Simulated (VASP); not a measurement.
# RbLuO2 (R-3m) in VASP: further runs

RbLuO2 is run at these levels: PBEsol; tasks: electric field gradients.

All numbers are computed with VASP 6.6.1; they aren't measurements. Logs are shortened: lines on timing, memory, paths and dates and some standing lists are left out, and cuts for length are marked.

### Step 1. The cell of the first run

The structure is trigonal, space group R-3m (No. 166). The conventional cell has a = 3.400 Å, b = 3.400 Å, c = 19.533 Å, α = 90.00°, β = 90.00°, γ = 120.00°. Within 3.9 Å of Rb (site symmetry -3m) lie 6 O at 2.92 Å and 6 Rb at 3.40 Å and 6 Lu at 3.80 Å. Lu (site symmetry -3m) has 6 O at 2.25 Å within 3.0 Å. Within 3.0 Å of O (site symmetry 3m) lie 3 Lu at 2.25 Å and 3 Rb at 2.92 Å and 3 O at 2.95 Å.

### Step 2. Electric field gradients, PBEsol (zz strain of +2 %)

Contents of INCAR:

```
SYSTEM = RbLuO2
PREC = Accurate ; ENCUT = 520
EDIFF = 1E-8 ; ISMEAR = -1
SIGMA = 0.03 ; LREAL = .False.
LASPH = .True. ; NELM = 60
ALGO = Normal ; ISIF = 2
LWAVE = .False. ; LCHARG = .False.
GGA = PS ; LEFG = .True.
NBANDS = 31
```

Contents of KPOINTS:

```
regular mesh
0
Gamma
  10 10 10
  0 0 0
```

Contents of POSCAR:

```
RbLuO2
1.0
    1.7000007853      0.9814959110      6.5109966000
   -1.7000007853      0.9814959110      6.5109966000
    0.0000000000     -1.9629918220      6.5109966000
Rb Lu O
1 1 2
Direct
    0.0000000000      0.0000000000      0.0000000000
    0.5000000000      0.5000000000      0.5000000000
    0.2230000000      0.2230000000      0.2230000000
    0.7770000000      0.7770000000      0.7770000000
```

Potentials or basis: VASP PAW PBE potentials, release 64 (Rb_sv, Lu, O).

Run with:

```
> cat potpaw_PBE.64/Rb_sv/POTCAR potpaw_PBE.64/Lu/POTCAR potpaw_PBE.64/O/POTCAR > POTCAR
> mpirun -np 1 vasp_std > vasp.out
```

OUTCAR:

```text
SYSTEM = RbLuO2
   PREC = Accurate
   ENCUT = 520
   EDIFF = 1E-8
   ISMEAR = -1
   LREAL = .False.
   LASPH = .True.
   NELM = 60
   ISIF = 2
   GGA = PS

 ion  position               nearest neighbor table
   1  0.000  0.000  0.000-   4 2.92   3 2.92   4 2.92   4 2.92   3 2.92   3 2.92   2 3.80   2 3.80
                             2 3.80   2 3.80   2 3.80   2 3.80
   2  0.500  0.500  0.500-   3 2.25   4 2.25   3 2.25   3 2.25   4 2.25   4 2.25   1 3.80   1 3.80
                             1 3.80   1 3.80   1 3.80   1 3.80
   3  0.223  0.223  0.223-   2 2.25   2 2.25   2 2.25   1 2.92   1 2.92   1 2.92
   4  0.777  0.777  0.777-   2 2.25   2 2.25   2 2.25   1 2.92   1 2.92   1 2.92

  LATTYP: Found a trigonal (rhomboedric) cell.
 ALAT       =     6.8004715732
 COS(alpha) =     0.8750172200

  Lattice vectors:

 A1 = (   1.7000007853,   0.9814959110,   6.5109966000)
 A2 = (  -1.7000007853,   0.9814959110,   6.5109966000)
 A3 = (   0.0000000000,  -1.9629918220,   6.5109966000)

Analysis of symmetry for initial positions (statically):
=====================================================================
 Subroutine PRICEL returns:
 Original cell was already a primitive cell.

 Routine SETGRP: Setting up the symmetry group for a
 trigonal (rhombohedral) supercell.

 Subroutine GETGRP returns: Found 12 space group operations
 (whereof 12 operations were pure point group operations)
 out of a pool of 12 trial point group operations.

The static configuration has the point symmetry D_3d.

Analysis of symmetry for dynamics (positions and initial velocities):
=====================================================================
 Subroutine PRICEL returns:
 Original cell was already a primitive cell.

 Routine SETGRP: Setting up the symmetry group for a
 trigonal (rhombohedral) supercell.

 Subroutine GETGRP returns: Found 12 space group operations
 (whereof 12 operations were pure point group operations)
 out of a pool of 12 trial point group operations.

The dynamic configuration has the point symmetry D_3d.

 Subroutine INISYM returns: Found 12 space group operations
 (whereof 12 operations are pure point group operations),
 and found     1 'primitive' translations

----------------------------------------------------------------------------------------

                                     Primitive cell

  volume of cell :      65.1833

  direct lattice vectors                    reciprocal lattice vectors
     1.700000785  0.981495911  6.510996600     0.294117511  0.169808824  0.051195440
    -1.700000785  0.981495911  6.510996600    -0.294117511  0.169808824  0.051195440
     0.000000000 -1.962991822  6.510996600     0.000000000 -0.339617649  0.051195440

  length of vectors
     6.800471573  6.800471573  6.800471573     0.343454684  0.343454684  0.343454684

  position of ions in fractional coordinates (direct lattice)
     0.000000000  0.000000000  0.000000000
     0.500000000  0.500000000  0.500000000
     0.223000000  0.223000000  0.223000000
     0.777000000  0.777000000  0.777000000

  ion indices of the primitive-cell ions
   primitive index   ion index
                 1           1
                 2           2
                 3           3
                 4           4

----------------------------------------------------------------------------------------

 KPOINTS: regular mesh

Automatic generation of k-mesh.
 Grid dimensions read from file:
 generate k-points for:   10   10   10

 Generating k-lattice:

  Cartesian coordinates                     Fractional coordinates (reciprocal lattice)
     0.029411751  0.016980882  0.005119544     0.100000000  0.000000000  0.000000000
    -0.029411751  0.016980882  0.005119544     0.000000000  0.100000000  0.000000000
     0.000000000 -0.033961765  0.005119544     0.000000000  0.000000000  0.100000000

  Length of vectors
     0.034345468  0.034345468  0.034345468

  Shift w.r.t. Gamma in fractional coordinates (k-lattice)
     0.000000000  0.000000000  0.000000000

 Subroutine IBZKPT returns following result:
 ===========================================

 Found    116 irreducible k-points:

 Following reciprocal coordinates:
            Coordinates               Weight
  0.000000  0.000000  0.000000      1.000000
  0.100000 -0.000000  0.000000      6.000000
  0.200000 -0.000000  0.000000      6.000000
  0.300000  0.000000  0.000000      6.000000
  0.400000  0.000000  0.000000      6.000000
  0.500000  0.000000  0.000000      3.000000
[... 16 lines left out ...]
  0.300000  0.300000  0.000000      6.000000
  0.400000  0.300000  0.000000     12.000000
 [... further k-points ...]
   k-points           NKPTS =    116   k-points in BZ     NKDIM =    116   number of bands    NBANDS=     31
   number of dos      NEDOS =    301   number of ions     NIONS =      4
   total plane-waves  NPLWV = 157464
   dimension x,y,z NGX =    54 NGY =   54 NGZ =   54
   dimension x,y,z NGXF=   108 NGYF=  108 NGZF=  108
   ions per type =               1   1   2
   NGX,Y,Z   is equivalent  to a cutoff of  13.20, 13.20, 13.20 a.u.
   NGXF,Y,Z  is equivalent  to a cutoff of  26.40, 26.40, 26.40 a.u.
 SYSTEM =  RbLuO2
   PREC   = accura    normal or accurate (medium, high low for compatibility)
   ISTART =      0    job   : 0-new  1-cont  2-samecut
   ICHARG =      2    charge: 1-file 2-atom 10-const
   ISPIN  =      1    spin polarized calculation?
   LNONCOLLINEAR =      F non collinear calculations
   LSORBIT =      F    spin-orbit coupling
   LASPH  =      T    aspherical Exc in radial PAW
   ENCUT  =  520.0 eV  38.22 Ry    6.18 a.u.  12.64 12.64 12.64*2*pi/ulx,y,z
   NELM   =     60;   NELMIN=  2; NELMDL= -5     # of ELM steps
   EDIFF  = 0.1E-07   stopping-criterion for ELM
   LREAL  =      F    real-space projection
   EDIFFG = 0.1E-06   stopping-criterion for IOM
   NSW    =      0    number of steps for IOM
   IBRION =     -1    ionic relax: 0-MD 1-quasi-New 2-CG
   NFREE  =      0    steps in history (QN), initial steepest desc. (CG)
   ISIF   =      2    stress and relaxation
   ISYM   =      2    0-nonsym 1-usesym 2-fastsym
   POTIM  = 0.5000    time-step for ionic-motion
   TEBEG  =    0.0;   TEEND  =   0.0 temperature during run
   PSTRESS=    0.0 pullay stress
   NELECT =      46.0000    total number of electrons
   NUPDOWN=      -1.0000    fix difference up-down
   EMIN   =  10.00;   EMAX   =-10.00  energy-range for DOS
   EFERMI =   0.00;   METHOD = LEGACY
   ISMEAR =    -1;   SIGMA  =   0.03  broadening in eV -4-tet -1-fermi 0-gaus
   EFERMI_NEDOS =   21; number of points for ismear=-14 and -15
   IALGO  =     38    algorithm
   IMIX   =      4    mixing-type and parameters
     AMIX     =   0.40;   BMIX     =  1.00
     AMIX_MAG =   1.60;   BMIX_MAG =  1.00
  volume/ion in A,a.u.               =      16.30       109.97
  Fermi-wavevector in a.u.,A,eV,Ry     =   1.457523  2.754319 28.903842  2.124372
  Thomas-Fermi vector in A             =   2.574314
   LORBIT       =      0    0 simple, 1 ext, 2 COOP (PROOUT), +10 PAW based schemes
   GGA     = PS    functional components
   LHFCALC =     F    Hartree Fock is set to
   AEXX    =    0.0000 exact exchange contribution
   IVDW    =     0    specifies the selected vdW correction
   LEPSILON=     F    determine dielectric tensor
   LRPA    =     F    only Hartree local field effects (RPA)
 non-spin polarized calculation
  energy-cutoff  :      520.00
  volume of cell :       65.18
 maximum number of plane-waves:      1777
 NGX is ok and might be reduce to    54
   NGX = 25   NGY = 25   NGZ = 25

 number of electron      46.0000005 magnetization

 Free energy of the ion-electron system (eV)
  ---------------------------------------------------
  ext. energy  EPLUGINS =         0.00000000
  ---------------------------------------------------
  free energy    TOTEN  =       -27.33182140 eV

  energy without entropy =      -27.33182140  energy(sigma->0) =      -27.33182140

 E-fermi :   2.0859     XC(G=0): -10.7414

 val. band max:        1.4019528522   @ k =   0.0000   0.0000   0.0000
 cond. band min:       4.5187443436   @ k =   0.0000   0.0000   0.0000
 fundamental gap:      3.1167914914
 Fermi energy:         2.0858914168

 k-point     1 :       0.0000    0.0000    0.0000
  band No.  band energies     occupation
      1     -51.7927      2.00000
      2     -24.9126      2.00000
      3     -22.8968      2.00000
      4     -22.3060      2.00000
      5     -22.3060      2.00000
      6     -14.9171      2.00000
[... 23 lines left out ...]
     30       9.4852      0.00000
     31       9.5610      0.00000

 k-point     2 :       0.1000   -0.0000    0.0000
  band No.  band energies     occupation
      1     -51.7898      2.00000
      2     -24.8831      2.00000
      3     -22.8764      2.00000
      4     -22.3895      2.00000
      5     -22.3192      2.00000
      6     -14.8059      2.00000
[... 23 lines left out ...]
     30       9.7769      0.00000
     31      10.1155      0.00000

 k-point     3 :       0.2000   -0.0000    0.0000
  band No.  band energies     occupation
      1     -51.7823      2.00000
      2     -24.8045      2.00000
      3     -22.8244      2.00000
      4     -22.5954      2.00000
      5     -22.3536      2.00000
      6     -14.5396      2.00000
[... 23 lines left out ...]
     30       9.8056      0.00000
     31      10.6453      0.00000

 k-point     4 :       0.3000    0.0000    0.0000
  band No.  band energies     occupation
      1     -51.7730      2.00000
      2     -24.7044      2.00000
      3     -22.8552      2.00000
      4     -22.7349      2.00000
      5     -22.3958      2.00000
      6     -14.4010      2.00000
[... 635 lines left out ...]
     30       9.7004      0.00000
     31      11.8992      0.00000

 k-point    23 :       0.3000    0.3000    0.0000
  band No.  band energies     occupation
      1     -51.7730      2.00000
      2     -24.7043      2.00000
      3     -22.8543      2.00000
      4     -22.7360      2.00000
      5     -22.3958      2.00000
      6     -14.4209      2.00000
[... 23 lines left out ...]
     30       9.9436      0.00000
     31      11.4431      0.00000

 k-point    24 :       0.4000    0.3000    0.0000
  band No.  band energies     occupation
      1     -51.7678      2.00000
      2     -24.6465      2.00000
      3     -22.9387      2.00000
      4     -22.7086      2.00000
      5     -22.4559      2.00000
      6     -14.3739      2.00000
[... 23 lines left out ...]
     30      10.2231      0.00000
     31      11.5796      0.00000

 [... further k-points ...]

------------------------ aborting loop because EDIFF is reached ----------------------------------------

  FORCE on cell =-STRESS in cart. coord.  units (eV):
  Direction    XX          YY          ZZ          XY          YZ          ZX
  --------------------------------------------------------------------------------------
  -------------------------------------------------------------------------------------
  Total        0.0133930      0.0133930     -0.3923143      0.0000000      0.0000000      0.0000000
  in kB        0.3291934      0.3291934     -9.6429162      0.0000000      0.0000000      0.0000000
  external PRESSURE =      -2.9948431 kB  Pullay stress =       0.0000000 kB

 VOLUME and BASIS-vectors are now :
 -----------------------------------------------------------------------------
  energy-cutoff  :      520.00
  volume of cell :       65.18
      direct lattice vectors                 reciprocal lattice vectors
     1.700000785  0.981495911  6.510996600     0.294117511  0.169808824  0.051195440
    -1.700000785  0.981495911  6.510996600    -0.294117511  0.169808824  0.051195440
     0.000000000 -1.962991822  6.510996600     0.000000000 -0.339617649  0.051195440

 POSITION                                       TOTAL-FORCE (eV/Angst)
 -----------------------------------------------------------------------------------
      0.00000      0.00000      0.00000         0.000000      0.000000      0.000000
      0.00000      0.00000      9.76649        -0.000000      0.000000      0.000000
      0.00000      0.00000      4.35586         0.000000      0.000000      0.436695
      0.00000      0.00000     15.17713         0.000000     -0.000000     -0.436695
 -----------------------------------------------------------------------------------
    total drift:                               -0.000000     -0.000000      0.000000

  FREE ENERGIE OF THE ION-ELECTRON SYSTEM (eV)
  ---------------------------------------------------
  free  energy   TOTEN  =       -27.3318213955 eV

  energy  without entropy=      -27.3318213955  energy(sigma->0) =      -27.33182140

 Electric field gradients (V/A^2)
---------------------------------------------------------------------
 ion       V_xx      V_yy      V_zz      V_xy      V_xz      V_yz
---------------------------------------------------------------------
   1      57.518    57.518  -115.036    -0.000     0.000    -0.000
   2     -99.676   -99.676   199.352    -0.000    -0.000    -0.000
   3      -0.234    -0.234     0.468     0.000     0.000    -0.000
   4      -0.234    -0.234     0.468    -0.000    -0.000    -0.000
---------------------------------------------------------------------

 Electric field gradients after diagonalization (V/A^2)
 (convention: |V_zz| > |V_xx| > |V_yy|)
----------------------------------------------------------------------
 ion       V_xx      V_yy      V_zz     asymmetry (V_yy - V_xx)/ V_zz
----------------------------------------------------------------------
   1      57.518    57.518  -115.036       0.000
   2     -99.676   -99.676   199.352       0.000
   3      -0.234    -0.234     0.468       0.000
   4      -0.234    -0.234     0.468       0.000
----------------------------------------------------------------------

           NMR quadrupolar parameters

 Cq : quadrupolar parameter    Cq=e*Q*V_zz/h
 eta: asymmetry parameters     (V_yy - V_xx)/ V_zz
 Q  : nuclear electric quadrupole moment in mb (millibarn)
----------------------------------------------------------------------
 ion       Cq(MHz)       eta       Q (mb)
----------------------------------------------------------------------
   1      -0.278       0.000       1.000
   2       0.482       0.000       1.000
   3       0.001       0.000       1.000
   4       0.001       0.000       1.000
----------------------------------------------------------------------
```

Wall time 13 min (1 thread of AMD EPYC 9R45 (Zen 5), shared host); peak memory 0.54 GiB.

What came out:

- Free energy: -27.3318 eV
- Pressure: -0.3 GPa
- Largest force: 0.437 eV/Å
- Band gap on the k mesh: 3.12 eV
- Largest electric field gradient by atom: Rb -115.0; Lu +199.4; O +0.5 V/Å²

Forces in eV/Å, atoms in the order of the input:
```
Rb   0.000  0.000  0.000
Lu   0.000  0.000  0.000
O    0.000  0.000  0.437
O    0.000  0.000 -0.437
```

Electric field gradients, principal values (V/Å²):
| atom | least | middle | greatest (by size) |
| --- | --- | --- | --- |
| 1 Rb | 57.518 | 57.518 | -115.036 |
| 2 Lu | -99.676 | -99.676 | 199.352 |
| 3 O | -0.234 | -0.234 | 0.468 |
| 4 O | -0.234 | -0.234 | 0.468 |

Caveat: the cell differs from its parent crystal (zz strain of +2 %); without QUAD_EFG the Cq values of the log hold for a quadrupole moment of 1 mb, not for the nuclei; the PAW data sets were made with another functional, which shifts forces and pressure a little; spin-orbit coupling is left out, which moves the levels of the heavy elements. A k mesh can miss the band edges.

(Continued in part 2 of 2.)
